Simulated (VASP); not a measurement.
# YPd3 (Pm-3m) in VASP: single point with r2SCAN

Aim: the single point of YPd3 with r2SCAN.

Program: VASP 6.6.1. These are calculated values, not measurements. Logs are shortened: lines on timing, memory, paths and dates and some standing lists are left out, and cuts for length are marked.

**1. The structure**

It takes space group Pm-3m (No. 221, cubic). Conventional cell: a = 4.043 Å, b = 4.043 Å, c = 4.043 Å, α = 90.00°, β = 90.00°, γ = 90.00°. Pd (site symmetry 4/mmm) has 8 Pd at 2.86 Å and 4 Y at 2.86 Å as nearest neighbours. Y (site symmetry m-3m) has 12 Pd at 2.86 Å as nearest neighbours.

**2. Single point, r2SCAN**

Input file POSCAR:

```
YPd3
1.0
    4.0434374000      0.0000000000      0.0000000000
    0.0000000000      4.0434374000      0.0000000000
    0.0000000000      0.0000000000      4.0434374000
Pd Y
3 1
Direct
    0.0000000000      0.5000000000      0.5000000000
    0.5000000000      0.0000000000      0.5000000000
    0.5000000000      0.5000000000      0.0000000000
    0.0000000000      0.0000000000      0.0000000000
```

Input file INCAR.step1:

```
PREC     = Accurate       # precision mode
ENCUT    = 520            # plane-wave cutoff, eV
ISMEAR   = -1             # smearing method
SIGMA    = 0.1            # smearing width, eV
LREAL    = F              # projectors in reciprocal space
LASPH    = T              # aspherical terms in the spheres
NELM     = 100            # most SCF steps
NBANDS   = 28             # bands
GGA      = PE             # functional
ALGO     = Normal         # electronic algorithm
EDIFF    = 1E-4           # SCF threshold, eV
LWAVE    = T              # write WAVECAR
LCHARG   = F              # write CHGCAR
```

Input file INCAR.step2:

```
PREC     = Accurate       # precision mode
ENCUT    = 520            # plane-wave cutoff, eV
EDIFF    = 1E-6           # SCF threshold, eV
ISMEAR   = -1             # smearing method
SIGMA    = 0.1            # smearing width, eV
LREAL    = F              # projectors in reciprocal space
LASPH    = T              # aspherical terms in the spheres
NELM     = 100            # most SCF steps
ALGO     = Normal         # electronic algorithm
ISIF     = 2              # what is computed and relaxed
LWAVE    = F              # write WAVECAR
LCHARG   = F              # write CHGCAR
METAGGA  = R2SCAN         # meta-GGA
LMIXTAU  = T            
NBANDS   = 28             # bands
ISTART   = 1
```

Input file KPOINTS:

```
Automatic mesh
0
Gamma
  8 8 8
```

Potentials or basis: VASP PAW PBE potentials, release 64 (Pd, Y_sv).

Run with:

```
$ cat potpaw_PBE.64/Pd/POTCAR potpaw_PBE.64/Y_sv/POTCAR > POTCAR
$ cp INCAR.step1 INCAR
$ mpirun -np 1 vasp_std > vasp.out
$ cp INCAR.step2 INCAR
$ mpirun -np 1 vasp_std > vasp.out
```

OUTCAR:

```text
PREC = Accurate
   ENCUT = 520
   EDIFF = 1E-6
   ISMEAR = -1
   LREAL = F
   LASPH = T
   NELM = 100
   ISIF = 2
   METAGGA = R2SCAN
   ISTART = 1

 ion  position               nearest neighbor table
   1  0.000  0.500  0.500-   2 2.86   3 2.86   4 2.86   3 2.86   4 2.86   2 2.86   4 2.86   4 2.86
                             2 2.86   3 2.86   3 2.86   2 2.86
   2  0.500  0.000  0.500-   1 2.86   3 2.86   4 2.86   3 2.86   4 2.86   1 2.86   3 2.86   3 2.86
                             1 2.86   4 2.86   4 2.86   1 2.86
   3  0.500  0.500  0.000-   1 2.86   2 2.86   4 2.86   1 2.86   2 2.86   2 2.86   4 2.86   2 2.86
                             1 2.86   4 2.86   1 2.86   4 2.86
   4  0.000  0.000  0.000-   1 2.86   2 2.86   3 2.86   1 2.86   2 2.86   1 2.86   3 2.86   1 2.86
                             2 2.86   3 2.86   2 2.86   3 2.86

  LATTYP: Found a simple cubic cell.
 ALAT       =     4.0434374000

  Lattice vectors:

 A1 = (   4.0434374000,   0.0000000000,   0.0000000000)
 A2 = (   0.0000000000,   4.0434374000,   0.0000000000)
 A3 = (   0.0000000000,   0.0000000000,   4.0434374000)

Analysis of symmetry for initial positions (statically):
=====================================================================
 Subroutine PRICEL returns:
 Original cell was already a primitive cell.

 Routine SETGRP: Setting up the symmetry group for a
 simple cubic supercell.

 Subroutine GETGRP returns: Found 48 space group operations
 (whereof 48 operations were pure point group operations)
 out of a pool of 48 trial point group operations.

The static configuration has the point symmetry O_h .

Analysis of symmetry for dynamics (positions and initial velocities):
=====================================================================
 Subroutine PRICEL returns:
 Original cell was already a primitive cell.

 Routine SETGRP: Setting up the symmetry group for a
 simple cubic supercell.

 Subroutine GETGRP returns: Found 48 space group operations
 (whereof 48 operations were pure point group operations)
 out of a pool of 48 trial point group operations.

The dynamic configuration has the point symmetry O_h .

 Subroutine INISYM returns: Found 48 space group operations
 (whereof 48 operations are pure point group operations),
 and found     1 'primitive' translations

----------------------------------------------------------------------------------------

                                     Primitive cell

  volume of cell :      66.1077

[... 93 lines left out ...]
   LREAL  =      F    real-space projection
   EDIFFG = 0.1E-04   stopping-criterion for IOM
   NSW    =      0    number of steps for IOM
   IBRION =     -1    ionic relax: 0-MD 1-quasi-New 2-CG
   NFREE  =      0    steps in history (QN), initial steepest desc. (CG)
   ISIF   =      2    stress and relaxation
   ISYM   =      2    0-nonsym 1-usesym 2-fastsym
   POTIM  = 0.5000    time-step for ionic-motion
   TEBEG  =    0.0;   TEEND  =   0.0 temperature during run
   PSTRESS=    0.0 pullay stress
   NELECT =      41.0000    total number of electrons
   NUPDOWN=      -1.0000    fix difference up-down
   EMIN   =  10.00;   EMAX   =-10.00  energy-range for DOS
   EFERMI =   0.00;   METHOD = LEGACY
   ISMEAR =    -1;   SIGMA  =   0.10  broadening in eV -4-tet -1-fermi 0-gaus
   EFERMI_NEDOS =   21; number of points for ismear=-14 and -15
   IALGO  =     38    algorithm
   IMIX   =      4    mixing-type and parameters
     AMIX     =   0.40;   BMIX     =  1.00
     AMIX_MAG =   1.60;   BMIX_MAG =  1.00
  volume/ion in A,a.u.               =      16.53       111.53
  Fermi-wavevector in a.u.,A,eV,Ry     =   1.396107  2.638260 26.519319  1.949115
  Thomas-Fermi vector in A             =   2.519494
   LORBIT       =      0    0 simple, 1 ext, 2 COOP (PROOUT), +10 PAW based schemes
   METAGGA = R2SCAN    functional components
   LHFCALC =     F    Hartree Fock is set to
   AEXX    =    0.0000 exact exchange contribution
   IVDW    =     0    specifies the selected vdW correction
   LEPSILON=     F    determine dielectric tensor
   LRPA    =     F    only Hartree local field effects (RPA)
 non-spin polarized calculation
  energy-cutoff  :      520.00
  volume of cell :       66.11
 maximum number of plane-waves:      1803
   NGX = 15   NGY = 15   NGZ = 15

 number of electron      40.9999982 magnetization

 Free energy of the ion-electron system (eV)
  ---------------------------------------------------
  ext. energy  EPLUGINS =         0.00000000
  ---------------------------------------------------
  free energy    TOTEN  =       -92.68748341 eV

  energy without entropy =      -92.63673661  energy(sigma->0) =      -92.66211001

 E-fermi :   8.1427     XC(G=0): -13.3951

 val. band max:        8.0819284178   @ k =   0.5000   0.0000   0.0000
 cond. band min:       8.2685652062   @ k =   0.5000   0.5000   0.3750
 fundamental gap:      0.1866367884
 Fermi energy:         8.1427119890

 k-point     1 :       0.0000    0.0000    0.0000
  band No.  band energies     occupation
      1     -35.0978      2.00000
      2     -14.4995      2.00000
      3     -14.4995      2.00000
      4     -14.4995      2.00000
      5       1.5729      2.00000
      6       2.9539      2.00000
[... 733 lines left out ...]
     27      15.1776      0.00000
     28      15.3371      0.00000

 [... further k-points ...]

------------------------ aborting loop because EDIFF is reached ----------------------------------------

  FORCE on cell =-STRESS in cart. coord.  units (eV):
  Direction    XX          YY          ZZ          XY          YZ          ZX
  --------------------------------------------------------------------------------------
  -------------------------------------------------------------------------------------
  Total        2.6012633      2.6012633      2.6012633     -0.0000000     -0.0000000     -0.0000000
  in kB       63.0438485     63.0438485     63.0438485     -0.0000000     -0.0000000     -0.0000000
  external PRESSURE =      63.0438485 kB  Pullay stress =       0.0000000 kB

 VOLUME and BASIS-vectors are now :
 -----------------------------------------------------------------------------
  energy-cutoff  :      520.00
  volume of cell :       66.11
      direct lattice vectors                 reciprocal lattice vectors
     4.043437400  0.000000000  0.000000000     0.247314327  0.000000000  0.000000000
     0.000000000  4.043437400  0.000000000     0.000000000  0.247314327  0.000000000
     0.000000000  0.000000000  4.043437400     0.000000000  0.000000000  0.247314327

 POSITION                                       TOTAL-FORCE (eV/Angst)
 -----------------------------------------------------------------------------------
      0.00000      2.02172      2.02172         0.000000      0.000000      0.000000
      2.02172      0.00000      2.02172         0.000000      0.000000      0.000000
      2.02172      2.02172      0.00000         0.000000      0.000000      0.000000
      0.00000      0.00000      0.00000         0.000000      0.000000      0.000000
 -----------------------------------------------------------------------------------
    total drift:                                0.000000      0.000000     -0.000000

  FREE ENERGIE OF THE ION-ELECTRON SYSTEM (eV)
  ---------------------------------------------------
  free  energy   TOTEN  =       -92.6874834136 eV

  energy  without entropy=      -92.6367366144  energy(sigma->0) =      -92.66211001
```

OSZICAR.step1:

```text
N       E                     dE             d eps       ncg     rms          rms(c)
DAV:   1     0.255841083507E+03    0.25584E+03   -0.21029E+04  1960   0.145E+03
DAV:   2    -0.159606377121E+02   -0.27180E+03   -0.26018E+03  2088   0.340E+02
DAV:   3    -0.260674900803E+02   -0.10107E+02   -0.99447E+01  2656   0.591E+01
DAV:   4    -0.262938772321E+02   -0.22639E+00   -0.22546E+00  2428   0.750E+00
DAV:   5    -0.262992439541E+02   -0.53667E-02   -0.53663E-02  2340   0.103E+00    0.413E+01
DAV:   6    -0.256309595149E+02    0.66828E+00   -0.22142E+00  2028   0.104E+01    0.213E+01
DAV:   7    -0.255759558413E+02    0.55004E-01   -0.12109E+00  2372   0.654E+00    0.130E+01
DAV:   8    -0.254679039777E+02    0.10805E+00   -0.56758E-01  2312   0.500E+00    0.218E+00
DAV:   9    -0.254591153842E+02    0.87886E-02   -0.60000E-02  2048   0.167E+00    0.101E+00
DAV:  10    -0.254586196502E+02    0.49573E-03   -0.41558E-03  2296   0.409E-01    0.145E-01
DAV:  11    -0.254586604274E+02   -0.40777E-04   -0.29812E-04  1884   0.113E-01
   1 F= -.25458660E+02 E0= -.25429019E+02  d E =-.592828E-01
```

Wall time 3.4 min (1 thread of Intel Xeon Platinum 8488C (Sapphire Rapids), shared host); peak memory 0.22 GiB.

Results:

```yaml
Free_energy: -92.6875 eV
Pressure: 6.3 GPa
Band_gap_on_the_k_mesh: none (metal or under the smearing width)
```

Caveat: the PAW data sets were made with another functional, which shifts forces and pressure a little.
